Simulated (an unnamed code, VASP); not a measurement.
# Cross-check of In2Pt (Damiaoite) between VASP and the unnamed code, part 2 of 2

Wanted: the spread between two codes on one cell, functional and k mesh. The cell is taken from a series of runs on this material, whose earlier steps may have relaxed, scaled, displaced or heated it; both programs get it as it stands.

VASP 6.6.1 and the unnamed code.

So far: Starting point; the unnamed code: relaxation of cell and atoms, PBEsol, spin-orbit coupling.

## 3. VASP: relaxation of cell and atoms, PBEsol, spin-orbit coupling

Level of this step: PBEsol, spin-orbit coupling; plane waves and PAW (In_d, Pt) (VASP).

The same cell, functional, mesh and smearing now go to VASP, with its own data sets.

Lines of VASP's logs that name or quote its potential files are left out.

Contents of INCAR:

```
SYSTEM = In2Pt
PREC = Accurate
ENCUT = 500
EDIFF = 1E-07
NELM = 200
ISMEAR = 0
SIGMA = 0.1
LREAL = .FALSE.
ALGO = Normal
GGA = PS
LNONCOLLINEAR = .TRUE.
MAGMOM = 0 0 0 0 0 0 0 0 0
NBANDS = 48
GGA_COMPAT = .FALSE.
LASPH = .TRUE.
LSORBIT = .TRUE.
LMAXMIX = 4
LORBIT = 11
LWAVE = .FALSE.
LCHARG = .FALSE.
ISIF = 3
IBRION = 2
NSW = 80
EDIFFG = -0.005
NELMIN = 4
```

Contents of POSCAR:

```
In2Pt
1.0
    0.0000000000      3.1820000000      3.1820000000
    3.1820000000      0.0000000000      3.1820000000
    3.1820000000      3.1820000000      0.0000000000
In Pt
2 1
Direct
    0.2500000000      0.2500000000      0.2500000000
    0.7500000000      0.7500000000      0.7500000000
    0.0000000000      0.0000000000      0.0000000000
```

Contents of KPOINTS:

```
Automatic mesh
0
Gamma
10 10 10
0 0 0
```

Potentials, in the order of the species: In_d and Pt (PBE family, release 64).

Command:

```bash
$ mpirun -np 1 vasp_ncl
```

Numbers of over 12 decimals in the logs are rounded to 6 here.

The program printed:

```text
[banner, memory and clock lines left out]
running    1 mpi-ranks, on    1 nodes
 distrk:  each k-point on    1 cores,    1 groups
 distr:  one band on    1 cores,    1 groups

 POSCAR found type information on POSCAR InPt
 POSCAR found :  2 types and       3 ions
|                                                                             |
|               ----> ADVICE to this user running VASP <----                  |
|                                                                             |
|     You enforced a specific xc type in the INCAR file but a different       |
|     [... a line on the potential file left out ...]
|     I HOPE YOU KNOW WHAT YOU ARE DOING!                                     |
|                                                                             |

 LDA part: xc-table for (Slater+PW92), standard interpolation
 POSCAR, INCAR and KPOINTS ok, starting setup
 FFT: planning ... GRIDC
 FFT: planning ... GRID_SOFT
 FFT: planning ... GRID
 WAVECAR not read
 entering main loop
       N       E                     dE             d eps       ncg     rms          rms(c)
DAV:   1     0.400776957451E+03    0.40078E+03   -0.16091E+04  4624   0.201E+03
DAV:   2     0.442583642413E+02   -0.35652E+03   -0.33970E+03  4552   0.543E+02
DAV:   3    -0.122476635530E+02   -0.56506E+02   -0.54505E+02  4976   0.209E+02
DAV:   4    -0.151175205559E+02   -0.28699E+01   -0.28514E+01  5608   0.518E+01
DAV:   5    -0.152207963391E+02   -0.10328E+00   -0.10324E+00  6632   0.864E+00    0.935E+00
DAV:   6    -0.148841618233E+02    0.33663E+00   -0.84009E-01  5440   0.980E+00    0.426E+00
DAV:   7    -0.148057503992E+02    0.78411E-01   -0.11332E-01  6232   0.532E+00    0.252E+00
DAV:   8    -0.147877517831E+02    0.17999E-01   -0.34252E-02  6104   0.165E+00    0.866E-01
DAV:   9    -0.147863530565E+02    0.13987E-02   -0.39325E-03  6104   0.692E-01    0.336E-01
DAV:  10    -0.147861804076E+02    0.17265E-03   -0.11683E-03  5896   0.479E-01    0.794E-02
DAV:  11    -0.147862101313E+02   -0.29724E-04   -0.63429E-05  5432   0.111E-01    0.336E-02
DAV:  12    -0.147862195815E+02   -0.94501E-05   -0.72967E-06  6008   0.232E-02    0.138E-02
DAV:  13    -0.147862222635E+02   -0.26821E-05   -0.12810E-06  4440   0.669E-03    0.615E-03
DAV:  14    -0.147862227098E+02   -0.44629E-06   -0.48609E-07  4184   0.511E-03    0.121E-03
DAV:  15    -0.147862226989E+02    0.10873E-07   -0.47929E-08  3616   0.276E-03
   1 F= -.14786223E+02 E0= -.14782903E+02  d E =-.147862E+02  mag=     0.0000    -0.0000     0.0000
 curvature:   0.00 expect dE= 0.000E+00 dE for cont linesearch  0.000E+00
 trial: gam= 0.00000 g(F)=  0.240E-49 g(S)=  0.424E-03 ort = 0.000E+00 (trialstep = 0.100E+01)
 search vector abs. value=  0.424E-03
 bond charge predicted
       N       E                     dE             d eps       ncg     rms          rms(c)
DAV:   1    -0.147950629292E+02   -0.88402E-02   -0.19704E-01  5872   0.687E+00    0.603E-01
DAV:   2    -0.147872748890E+02    0.77880E-02   -0.21704E-02  5264   0.204E+00    0.271E-01
DAV:   3    -0.147863777309E+02    0.89716E-03   -0.20078E-03  6200   0.810E-01    0.143E-01
DAV:   4    -0.147862299595E+02    0.14777E-03   -0.35504E-04  6656   0.276E-01    0.885E-02
DAV:   5    -0.147862119089E+02    0.18051E-04   -0.25686E-05  5936   0.506E-02    0.463E-02
DAV:   6    -0.147861983810E+02    0.13528E-04   -0.19439E-05  4712   0.249E-02    0.898E-03
DAV:   7    -0.147861990916E+02   -0.71060E-06   -0.16723E-06  4856   0.127E-02    0.618E-03
DAV:   8    -0.147861985627E+02    0.52896E-06   -0.19369E-07  4736   0.458E-03    0.182E-03
DAV:   9    -0.147861984563E+02    0.10637E-06   -0.55372E-08  2792   0.339E-03    0.624E-04
DAV:  10    -0.147861984644E+02   -0.80508E-08   -0.11886E-08  2488   0.102E-03
   2 F= -.14786198E+02 E0= -.14782863E+02  d E =0.242346E-04  mag=     0.0000     0.0000    -0.0000
 trial-energy change:    0.000024  1 .order    0.000023   -0.000424    0.000469
 step:   0.4720(harm=  0.4747)  dis= 0.00000  next Energy=   -14.786323 (dE=-0.999E-04)
 bond charge predicted
       N       E                     dE             d eps       ncg     rms          rms(c)
DAV:   1    -0.147887919981E+02   -0.25935E-02   -0.54640E-02  5864   0.359E+00    0.320E-01
DAV:   2    -0.147866065887E+02    0.21854E-02   -0.60889E-03  5256   0.108E+00    0.142E-01
DAV:   3    -0.147863594094E+02    0.24718E-03   -0.56152E-04  6144   0.429E-01    0.753E-02
DAV:   4    -0.147863235657E+02    0.35844E-04   -0.97807E-05  6664   0.144E-01    0.472E-02
DAV:   5    -0.147863210203E+02    0.25453E-05   -0.70615E-06  5896   0.264E-02    0.250E-02
DAV:   6    -0.147863229163E+02   -0.18960E-05   -0.56086E-06  4696   0.132E-02    0.496E-03
DAV:   7    -0.147863221839E+02    0.73248E-06   -0.47700E-07  4088   0.655E-03    0.340E-03
DAV:   8    -0.147863225452E+02   -0.36131E-06   -0.44576E-08  3320   0.246E-03    0.675E-04
DAV:   9    -0.147863226064E+02   -0.61189E-07   -0.30045E-08  2464   0.249E-03
   3 F= -.14786323E+02 E0= -.14782995E+02  d E =-.999074E-04  mag=    -0.0000    -0.0000    -0.0000
 curvature:  -0.24 expect dE=-0.970E-08 dE for cont linesearch -0.970E-08
 trial: gam=-0.00972 g(F)=  0.261E-48 g(S)=  0.409E-07 ort = 0.416E-05 (trialstep = 0.894E+00)
 search vector abs. value=  0.104E-09
 reached required accuracy - stopping structural energy minimisation
```

OUTCAR, selected parts (step 3):

```text
ion  position               nearest neighbor table
   1  0.250  0.250  0.250-   3 2.76   3 2.76   3 2.76   3 2.76   2 3.18   2 3.18   2 3.18   2 3.18
                             2 3.18   2 3.18
   2  0.750  0.750  0.750-   3 2.76   3 2.76   3 2.76   3 2.76   1 3.18   1 3.18   1 3.18   1 3.18
                             1 3.18   1 3.18
   3  0.000  0.000  0.000-   2 2.76   2 2.76   2 2.76   1 2.76   1 2.76   1 2.76   2 2.76   1 2.76

  LATTYP: Found a face centered cubic cell.
 ALAT       =     6.3640000000

 Subroutine GETGRP returns: Found 48 space group operations
 (whereof 48 operations were pure point group operations)

The static configuration has the point symmetry O_h .

 Found     47 irreducible k-points:

   k-points           NKPTS =     47   k-points in BZ     NKDIM =     47   number of bands    NBANDS=     48

   dimension x,y,z NGX =    36 NGY =   36 NGZ =   36
   dimension x,y,z NGXF=    72 NGYF=   72 NGZF=   72

   ENCUT  =  500.0 eV  36.75 Ry    6.06 a.u.   8.20  8.20  8.20*2*pi/ulx,y,z

   NELECT =      36.0000    total number of electrons

 k-points in reciprocal lattice and weights: Automatic mesh
   0.00000000  0.00000000  0.00000000       0.001
   0.10000000  0.00000000  0.00000000       0.008
   0.20000000  0.00000000  0.00000000       0.008
   0.30000000  0.00000000  0.00000000       0.008
   0.40000000  0.00000000  0.00000000       0.008
   0.50000000  0.00000000  0.00000000       0.004
   0.10000000  0.10000000  0.00000000       0.006
   0.20000000  0.10000000  0.00000000       0.024
   0.30000000  0.10000000  0.00000000       0.024
[...]
-0.30000000  0.40000000  0.20000000       0.024
  -0.30000000  0.50000000  0.20000000       0.012

 average (electrostatic) potential at core
       1 -92.4730       2 -92.4730       3 -65.4152

 E-fermi :   8.3251

 k-point     1 :       0.0000    0.0000    0.0000
  band No.  band energies     occupation
    ...
     28       4.3664      1.00000
     29       5.6371      1.00000
     30       5.6371      1.00000
     31       5.6371      1.00000
     32       5.6371      1.00000
     33       9.3893      0.00000
     34       9.3893      0.00000
     35      12.0663      0.00000
     36      12.0663      0.00000
     37      12.7914      0.00000
    ...

 k-point     2 :       0.1000    0.0000    0.0000
  band No.  band energies     occupation
    ...
     28       4.3619      1.00000
     29       5.5777      1.00000
     30       5.5777      1.00000
     31       5.6358      1.00000
     32       5.6358      1.00000
     33       9.3935      0.00000
     34       9.3935      0.00000
     35      10.9735      0.00000
     36      10.9735      0.00000
     37      11.8778      0.00000
    ...

 k-point     3 :       0.2000    0.0000    0.0000
  band No.  band energies     occupation
    ...
     28       4.4521      1.00000
     29       5.4332      1.00000
     30       5.4332      1.00000
     31       5.6496      1.00000
     32       5.6496      1.00000
     33       8.3989      0.14822
     34       8.3989      0.14822
     35      10.5808      0.00000
     36      10.5808      0.00000
     37      10.9751      0.00000
    ...

  Total        0.0009204      0.0009204      0.0009204      0.0000000      0.0000000      0.0000000
  in kB        0.0228368      0.0228368      0.0228368      0.0000000      0.0000000      0.0000000
  external PRESSURE =       0.0228368 kB  Pullay stress =       0.0000000 kB

  energy-cutoff  :      500.00
  volume of cell :       64.57
      direct lattice vectors                 reciprocal lattice vectors
     0.000000000  3.184264016  3.184264016    -0.157022156  0.157022156  0.157022156
     3.184264016 -0.000000000  3.184264016     0.157022156 -0.157022156  0.157022156
     3.184264016  3.184264016 -0.000000000     0.157022156  0.157022156 -0.157022156

 POSITION                                       TOTAL-FORCE (eV/Angst)
 -----------------------------------------------------------------------------------
      1.59213      1.59213      1.59213         0.000000      0.000000      0.000000
      4.77640      4.77640      4.77640        -0.000000     -0.000000     -0.000000
      0.00000      0.00000      0.00000         0.000000     -0.000000      0.000000
 -----------------------------------------------------------------------------------
    total drift:                                0.000000      0.000000      0.000000

  FREE ENERGIE OF THE ION-ELECTRON SYSTEM (eV)
  ---------------------------------------------------
  free  energy   TOTEN  =       -14.7863226064 eV

  energy  without entropy=      -14.7796681121  energy(sigma->0) =      -14.78299536

 reached required accuracy - stopping structural energy minimisation

 Spin-Orbit-Coupling matrix elements
 Ion:    1  E_soc:     -0.0758346
 Ion:    2  E_soc:     -0.0758346
 Ion:    3  E_soc:     -0.6577299

 total charge
# of ion       s       p       d       tot
------------------------------------------
    1        0.846   0.710   9.896  11.452
    2        0.846   0.710   9.896  11.452
    3        0.724   0.541   8.164   9.429
--------------------------------------------------
tot          2.416   1.961  27.957  32.334

 magnetization (x)
# of ion       s       p       d       tot
------------------------------------------
    1       -0.000  -0.000   0.000  -0.000
    2        0.000  -0.000   0.000   0.000
    3       -0.000   0.000  -0.000  -0.000
--------------------------------------------------
tot         -0.000  -0.000  -0.000  -0.000

 magnetization (y)
# of ion       s       p       d       tot
------------------------------------------
    1        0.000   0.000   0.000   0.000
    2        0.000   0.000   0.000   0.000
    3       -0.000   0.000  -0.000  -0.000
--------------------------------------------------
tot          0.000   0.000   0.000   0.000

 magnetization (z)
# of ion       s       p       d       tot
------------------------------------------
    1        0.000  -0.000   0.000   0.000
    2        0.000  -0.000   0.000   0.000
    3        0.000  -0.000  -0.000  -0.000
--------------------------------------------------
tot          0.000  -0.000   0.000   0.000

[... 3 further parts left out ...]
```

The run keeps the 48 symmetry operations of its start, so it cannot find a distortion of lower symmetry.

## 4. Comparison

Known differences besides the potentials themselves: spin-orbit coupling enters by fully relativistic files in the unnamed code and inside the spheres in VASP; the data sets hold 44 valence electrons in the unnamed code (on its fully relativistic PAW (standard-fr) files) and 36 in VASP; the cutoff is 420 eV in the unnamed code and 500 eV in VASP; the unnamed code makes its cores anew for this functional, VASP keeps those of its PBE data sets; the unnamed code adds a Pulay correction to the stress that steers its cell, VASP none. Total energies have different zeros and are not compared.

Compared:

```tsv
quantity	unnamed code	VASP	difference
volume (Å³)	64.49	64.57	-0.12 %
edge a after relaxation, in the typed setting (Å)	4.501	4.503	-0.04 %
```

## 5. Summary of results

| Property | Result |
| --- | --- |
| difference in volume (relaxation of cell and atoms, PBEsol, spin-orbit coupling) | -0.12 % |

What this shows: The difference in volume is -0.12 % (relaxation of cell and atoms, PBEsol, spin-orbit coupling), within the 1.2 % picked in this series as the mark of a large difference, as far as the stopping tolerances let one tell. The data sets hold unlike numbers of valence electrons (44 in the unnamed code and 36 in VASP), so part of the differences may come from the potentials. Such differences can come from data sets, numerical settings and the points named under the comparisons, not from the functional's error against experiment.

[Lines on the potential files, build, host, timing and source positions are cut from VASP's logs without a mark.]

[Logs are printed without paths, hosts, clocks, repeated set-up lines and the standing remarks that a program may print on its own settings, such as how far it seeks lower states.]

[Hosts, paths, dates, database ids (printed as entryN), source tags and the programs' standing remarks are cut or masked in the printed files.]

[VASP runs that did not converge can be left out without a line of their own.]
